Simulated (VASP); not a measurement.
# Ta2O5 (Pmm2) in VASP: single point with PBEsol

Aim: the single point of Ta2O5 with PBEsol.

All numbers are computed with VASP 6.6.1; they aren't measurements. Logs are shortened: lines on timing, memory, paths and dates and some standing lists are left out, and cuts for length are marked.

**1. The cell of the first run**

The structure is orthorhombic, space group Pmm2 (No. 25). The conventional cell has a = 3.670 Å, b = 3.859 Å, c = 12.717 Å, α = 90.00°, β = 90.00°, γ = 90.00°. Ta (site symmetry mm2) has 6 O at 1.93 to 2.17 Å within 2.6 Å. Within 2.6 Å of Ta (site symmetry mm2) lie 6 O at 1.93 to 2.17 Å. Ta (site symmetry mm2) has 6 O at 1.83 to 2.06 Å within 2.4 Å. Ta (site symmetry mm2) has 6 O at 1.83 to 2.06 Å within 2.4 Å. Within 2.6 Å of O (site symmetry mm2) lie 2 Ta at 1.93 Å. Within 2.6 Å of O (site symmetry mm2) lie 2 Ta at 1.93 Å. Within 3.0 Å of O (site symmetry mm2) lie 3 Ta at 2.06 to 2.17 Å and 9 O at 2.16 to 2.90 Å. Within 3.0 Å of O (site symmetry mm2) lie 3 Ta at 2.06 to 2.17 Å and 9 O at 2.31 to 2.90 Å.

**2. Single point, PBEsol (the distance across one plane changed)**

The input, INCAR:

```
ALGO = Normal
EDIFF = 1E-7
ENCUT = 520
GGA = PS
ISIF = 2
ISMEAR = 0
LASPH = T
LCHARG = F
LREAL = F
LWAVE = F
NBANDS = 65
NELM = 100
PREC = Accurate
SIGMA = 0.03
```

The input, KPOINTS:

```
k-points
0
Gamma
  9 9 3
```

The input, POSCAR:

```
Ta2O5
1.0
   -3.6699850995      0.0000000000      0.0000000000
    0.0000000000     -3.8590866788      0.0000000000
    0.0000000000      0.0000000000     12.7169648015
Ta O
4 10
Direct
    0.5000000000      0.0000000000      0.0453284280
    0.5000000000      0.0000000000      0.5512260617
    0.0000000000      0.0000000000      0.8041748785
    0.0000000000      0.0000000000      0.2982772448
    0.5000000000      0.5000000000      0.0453284280
    0.5000000000      0.5000000000      0.5512260617
    0.0000000000      0.0000000000      0.1360105975
    0.0000000000      0.0000000000      0.6419082312
    0.0000000000      0.5000000000      0.8041748785
    0.0000000000      0.5000000000      0.2982772448
    0.5000000000      0.0000000000      0.8041748785
    0.5000000000      0.0000000000      0.2982772448
    0.0000000000      0.0000000000      0.9664415258
    0.0000000000      0.0000000000      0.4605438921
```

Potentials or basis: VASP PAW PBE potentials, release 64 (Ta_pv, O).

Command:

```console
> cat potpaw_PBE.64/Ta_pv/POTCAR potpaw_PBE.64/O/POTCAR > POTCAR
> mpirun -np 1 vasp_std > vasp.out
```

OUTCAR:

```text
EDIFF = 1E-7
   ENCUT = 520
   GGA = PS
   ISIF = 2
   ISMEAR = 0
   LASPH = T
   LREAL = F
   NELM = 100
   PREC = Accurate

 ion  position               nearest neighbor table
   1  0.500  0.000  0.045-   5 1.93   5 1.93  13 2.09  13 2.09   7 2.17   7 2.17   3 3.57   3 3.57

   2  0.500  0.000  0.551-   6 1.93   6 1.93   8 2.17   8 2.17  14 2.17  14 2.17
   3  0.000  0.000  0.804-  11 1.83  11 1.83   9 1.93   9 1.93   8 2.06  13 2.06   1 3.57   1 3.57

   4  0.000  0.000  0.298-  12 1.83  12 1.83  10 1.93  10 1.93   7 2.06  14 2.06
   5  0.500  0.500  0.045-   1 1.93   1 1.93
   6  0.500  0.500  0.551-   2 1.93   2 1.93
   7  0.000  0.000  0.136-   4 2.06   1 2.17   1 2.17
   8  0.000  0.000  0.642-   3 2.06   2 2.17   2 2.17
   9  0.000  0.500  0.804-   3 1.93   3 1.93
  10  0.000  0.500  0.298-   4 1.93   4 1.93
  11  0.500  0.000  0.804-   3 1.83   3 1.83
  12  0.500  0.000  0.298-   4 1.83   4 1.83
  13  0.000  0.000  0.966-   3 2.06   1 2.09   1 2.09
  14  0.000  0.000  0.461-   4 2.06   2 2.17   2 2.17

  LATTYP: Found a simple orthorhombic cell.
 ALAT       =     3.6699850995
 B/A-ratio  =     1.0515265251
 C/A-ratio  =     3.4651270936

  Lattice vectors:

 A1 = (  -3.6699850995,   0.0000000000,   0.0000000000)
 A2 = (   0.0000000000,  -3.8590866788,   0.0000000000)
 A3 = (   0.0000000000,   0.0000000000,  12.7169648015)

Analysis of symmetry for initial positions (statically):
=====================================================================
 Subroutine PRICEL returns:
 Original cell was already a primitive cell.

 Routine SETGRP: Setting up the symmetry group for a
 simple orthorhombic supercell.

 Subroutine GETGRP returns: Found  4 space group operations
 (whereof  4 operations were pure point group operations)
 out of a pool of  8 trial point group operations.

The static configuration has the point symmetry C_2v.

Analysis of symmetry for dynamics (positions and initial velocities):
=====================================================================
 Subroutine PRICEL returns:
 Original cell was already a primitive cell.

 Routine SETGRP: Setting up the symmetry group for a
 simple orthorhombic supercell.

 Subroutine GETGRP returns: Found  4 space group operations
 (whereof  4 operations were pure point group operations)
 out of a pool of  8 trial point group operations.

The dynamic configuration has the point symmetry C_2v.

 Subroutine INISYM returns: Found  4 space group operations
 (whereof  4 operations are pure point group operations),
 and found     1 'primitive' translations

----------------------------------------------------------------------------------------

                                     Primitive cell

  volume of cell :     180.1077

  direct lattice vectors                    reciprocal lattice vectors
    -3.669985099  0.000000000  0.000000000    -0.272480670  0.000000000  0.000000000
     0.000000000 -3.859086679  0.000000000     0.000000000 -0.259128670  0.000000000
     0.000000000  0.000000000 12.716964801     0.000000000  0.000000000  0.078635116

  length of vectors
     3.669985099  3.859086679 12.716964801     0.272480670  0.259128670  0.078635116

  position of ions in fractional coordinates (direct lattice)
     0.500000000  0.000000000  0.045328428
     0.500000000  0.000000000  0.551226062
     0.000000000  0.000000000  0.804174878
     0.000000000  0.000000000  0.298277245
     0.500000000  0.500000000  0.045328428
     0.500000000  0.500000000  0.551226062
     0.000000000  0.000000000  0.136010597
     0.000000000  0.000000000  0.641908231
     0.000000000  0.500000000  0.804174878
     0.000000000  0.500000000  0.298277245
     0.500000000  0.000000000  0.804174878
     0.500000000  0.000000000  0.298277245
     0.000000000  0.000000000  0.966441526
     0.000000000  0.000000000  0.460543892

  ion indices of the primitive-cell ions
   primitive index   ion index
                 1           1
                 2           2
                 3           3
                 4           4
                 5           5
                 6           6
                 7           7
                 8           8
                 9           9
                10          10
                11          11
                12          12
                13          13
                14          14

----------------------------------------------------------------------------------------

 KPOINTS: k-points

Automatic generation of k-mesh.
 Grid dimensions read from file:
 generate k-points for:    9    9    3

 Generating k-lattice:

  Cartesian coordinates                     Fractional coordinates (reciprocal lattice)
    -0.030275630  0.000000000  0.000000000     0.111111111  0.000000000  0.000000000
     0.000000000 -0.028792074  0.000000000     0.000000000  0.111111111  0.000000000
     0.000000000  0.000000000  0.026211705     0.000000000  0.000000000  0.333333333

  Length of vectors
     0.030275630  0.028792074  0.026211705

  Shift w.r.t. Gamma in fractional coordinates (k-lattice)
     0.000000000  0.000000000  0.000000000

 Subroutine IBZKPT returns following result:
 ===========================================

 Found     50 irreducible k-points:

 Following reciprocal coordinates:
            Coordinates               Weight
  0.000000  0.000000  0.000000      1.000000
  0.111111  0.000000  0.000000      2.000000
  0.222222  0.000000  0.000000      2.000000
  0.333333  0.000000  0.000000      2.000000
  0.444444  0.000000  0.000000      2.000000
  0.000000  0.111111  0.000000      2.000000
[... 16 lines left out ...]
  0.222222  0.444444  0.000000      4.000000
  0.333333  0.444444  0.000000      4.000000
 [... further k-points ...]
   k-points           NKPTS =     50   k-points in BZ     NKDIM =     50   number of bands    NBANDS=     65
   number of dos      NEDOS =    301   number of ions     NIONS =     14
   total plane-waves  NPLWV =  80640
   dimension x,y,z NGX =    28 NGY =   30 NGZ =   96
   dimension x,y,z NGXF=    56 NGYF=   60 NGZF=  192
   ions per type =               4  10
   NGX,Y,Z   is equivalent  to a cutoff of  12.68, 12.92, 12.55 a.u.
   NGXF,Y,Z  is equivalent  to a cutoff of  25.37, 25.85, 25.10 a.u.
 SYSTEM =  unknown system
   PREC   = accura    normal or accurate (medium, high low for compatibility)
   ISTART =      0    job   : 0-new  1-cont  2-samecut
   ICHARG =      2    charge: 1-file 2-atom 10-const
   ISPIN  =      1    spin polarized calculation?
   LNONCOLLINEAR =      F non collinear calculations
   LSORBIT =      F    spin-orbit coupling
   LASPH  =      T    aspherical Exc in radial PAW
   ENCUT  =  520.0 eV  38.22 Ry    6.18 a.u.   6.82  7.18 23.65*2*pi/ulx,y,z
   NELM   =    100;   NELMIN=  2; NELMDL= -5     # of ELM steps
   EDIFF  = 0.1E-06   stopping-criterion for ELM
   LREAL  =      F    real-space projection
   EDIFFG = 0.1E-05   stopping-criterion for IOM
   NSW    =      0    number of steps for IOM
   IBRION =     -1    ionic relax: 0-MD 1-quasi-New 2-CG
   NFREE  =      0    steps in history (QN), initial steepest desc. (CG)
   ISIF   =      2    stress and relaxation
   ISYM   =      2    0-nonsym 1-usesym 2-fastsym
   POTIM  = 0.5000    time-step for ionic-motion
   TEBEG  =    0.0;   TEEND  =   0.0 temperature during run
   PSTRESS=    0.0 pullay stress
   NELECT =     104.0000    total number of electrons
   NUPDOWN=      -1.0000    fix difference up-down
   EMIN   =  10.00;   EMAX   =-10.00  energy-range for DOS
   EFERMI =   0.00;   METHOD = LEGACY
   ISMEAR =     0;   SIGMA  =   0.03  broadening in eV -4-tet -1-fermi 0-gaus
   EFERMI_NEDOS =   21; number of points for ismear=-14 and -15
   IALGO  =     38    algorithm
   IMIX   =      4    mixing-type and parameters
     AMIX     =   0.40;   BMIX     =  1.00
     AMIX_MAG =   1.60;   BMIX_MAG =  1.00
  volume/ion in A,a.u.               =      12.86        86.82
  Fermi-wavevector in a.u.,A,eV,Ry     =   1.363249  2.576167 25.285717  1.858448
  Thomas-Fermi vector in A             =   2.489668
   LORBIT       =      0    0 simple, 1 ext, 2 COOP (PROOUT), +10 PAW based schemes
   GGA     = PS    functional components
   LHFCALC =     F    Hartree Fock is set to
   AEXX    =    0.0000 exact exchange contribution
   IVDW    =     0    specifies the selected vdW correction
   LEPSILON=     F    determine dielectric tensor
   LRPA    =     F    only Hartree local field effects (RPA)
 non-spin polarized calculation
 Gauss-broadening in eV      SIGMA  =   0.03
  energy-cutoff  :      520.00
  volume of cell :      180.11
 maximum number of plane-waves:      4871
 NGX is ok and might be reduce to    28
   NGX = 13   NGY = 15   NGZ = 47

 number of electron     104.0000031 magnetization

 Free energy of the ion-electron system (eV)
  ---------------------------------------------------
  ext. energy  EPLUGINS =         0.00000000
  ---------------------------------------------------
  free energy    TOTEN  =      -137.60502224 eV

  energy without entropy =     -137.60502213  energy(sigma->0) =     -137.60502219

 E-fermi :   2.5895     XC(G=0): -10.7321

 val. band max:        2.4966419379   @ k =   0.4444   0.4444   0.3333
 cond. band min:       2.6773418125   @ k =   0.4444   0.0000   0.0000
 fundamental gap:      0.1806998746
 Fermi energy:         2.5895146461

 k-point     1 :       0.0000    0.0000    0.0000
  band No.  band energies     occupation
      1     -34.3237      2.00000
      2     -34.0845      2.00000
      3     -34.0337      2.00000
      4     -33.9178      2.00000
      5     -33.7742      2.00000
      6     -33.6686      2.00000
[... 1597 lines left out ...]
     63       7.9574      0.00000
     64       8.3457      0.00000

 [... further k-points ...]

 [bands above 64 left out]

------------------------ aborting loop because EDIFF is reached ----------------------------------------

  FORCE on cell =-STRESS in cart. coord.  units (eV):
  Direction    XX          YY          ZZ          XY          YZ          ZX
  --------------------------------------------------------------------------------------
  -------------------------------------------------------------------------------------
  Total        4.0154423      1.7436873      3.8814417      0.0000000      0.0000000      0.0000000
  in kB       35.7200182     15.5112529     34.5279943      0.0000000      0.0000000      0.0000000
  external PRESSURE =      28.5864218 kB  Pullay stress =       0.0000000 kB

 VOLUME and BASIS-vectors are now :
 -----------------------------------------------------------------------------
  energy-cutoff  :      520.00
  volume of cell :      180.11
      direct lattice vectors                 reciprocal lattice vectors
    -3.669985099  0.000000000  0.000000000    -0.272480670  0.000000000  0.000000000
     0.000000000 -3.859086679  0.000000000     0.000000000 -0.259128670  0.000000000
     0.000000000  0.000000000 12.716964801     0.000000000  0.000000000  0.078635116

 POSITION                                       TOTAL-FORCE (eV/Angst)
 -----------------------------------------------------------------------------------
     -1.83499      0.00000      0.57644         0.000000      0.000000      0.655681
     -1.83499      0.00000      7.00992         0.000000      0.000000     -0.447547
      0.00000      0.00000     10.22666         0.000000      0.000000     -0.309431
      0.00000      0.00000      3.79318         0.000000      0.000000     -0.450180
     -1.83499     -1.92954      0.57644         0.000000      0.000000     -0.113005
     -1.83499     -1.92954      7.00992         0.000000      0.000000      0.071213
      0.00000      0.00000      1.72964         0.000000      0.000000      1.549143
      0.00000      0.00000      8.16312         0.000000      0.000000      0.254067
      0.00000     -1.92954     10.22666         0.000000      0.000000      0.040938
      0.00000     -1.92954      3.79318         0.000000      0.000000      0.079810
     -1.83499      0.00000     10.22666         0.000000      0.000000      0.275549
     -1.83499      0.00000      3.79318         0.000000      0.000000      0.083881
      0.00000      0.00000     12.29020         0.000000      0.000000     -2.001874
      0.00000      0.00000      5.85672         0.000000      0.000000      0.311757
 -----------------------------------------------------------------------------------
    total drift:                               -0.000000      0.000000      0.001412

  FREE ENERGIE OF THE ION-ELECTRON SYSTEM (eV)
  ---------------------------------------------------
  free  energy   TOTEN  =      -137.6050222415 eV

  energy  without entropy=     -137.6050221313  energy(sigma->0) =     -137.60502219
```

Run time: 11 min. Hardware: 1 thread of Intel Xeon Platinum 8259CL at 2.50GHz (Skylake/Cascade Lake), shared host; peak memory 0.53 GiB.

What came out:

| Item | Value |
| --- | --- |
| Free energy | -137.6050 eV |
| Pressure | 2.9 GPa |
| Largest force | 2.002 eV/Å |
| Band gap on the k mesh | 0.18 eV |

Forces on the atoms (eV/Å):
```
Ta   0.000  0.000  0.656
Ta   0.000  0.000 -0.448
Ta   0.000  0.000 -0.309
Ta   0.000  0.000 -0.450
O    0.000  0.000 -0.113
O    0.000  0.000  0.071
O    0.000  0.000  1.549
O    0.000  0.000  0.254
O    0.000  0.000  0.041
O    0.000  0.000  0.080
O    0.000  0.000  0.276
O    0.000  0.000  0.084
O    0.000  0.000 -2.002
O    0.000  0.000  0.312
```

Caveat: the cell differs from its parent crystal (the distance across one plane changed); the PAW data sets were made with another functional, which shifts forces and pressure a little; spin-orbit coupling is left out, which moves the levels of the heavy elements; an odd mesh through Γ misses points on the zone boundary, where band edges can lie.
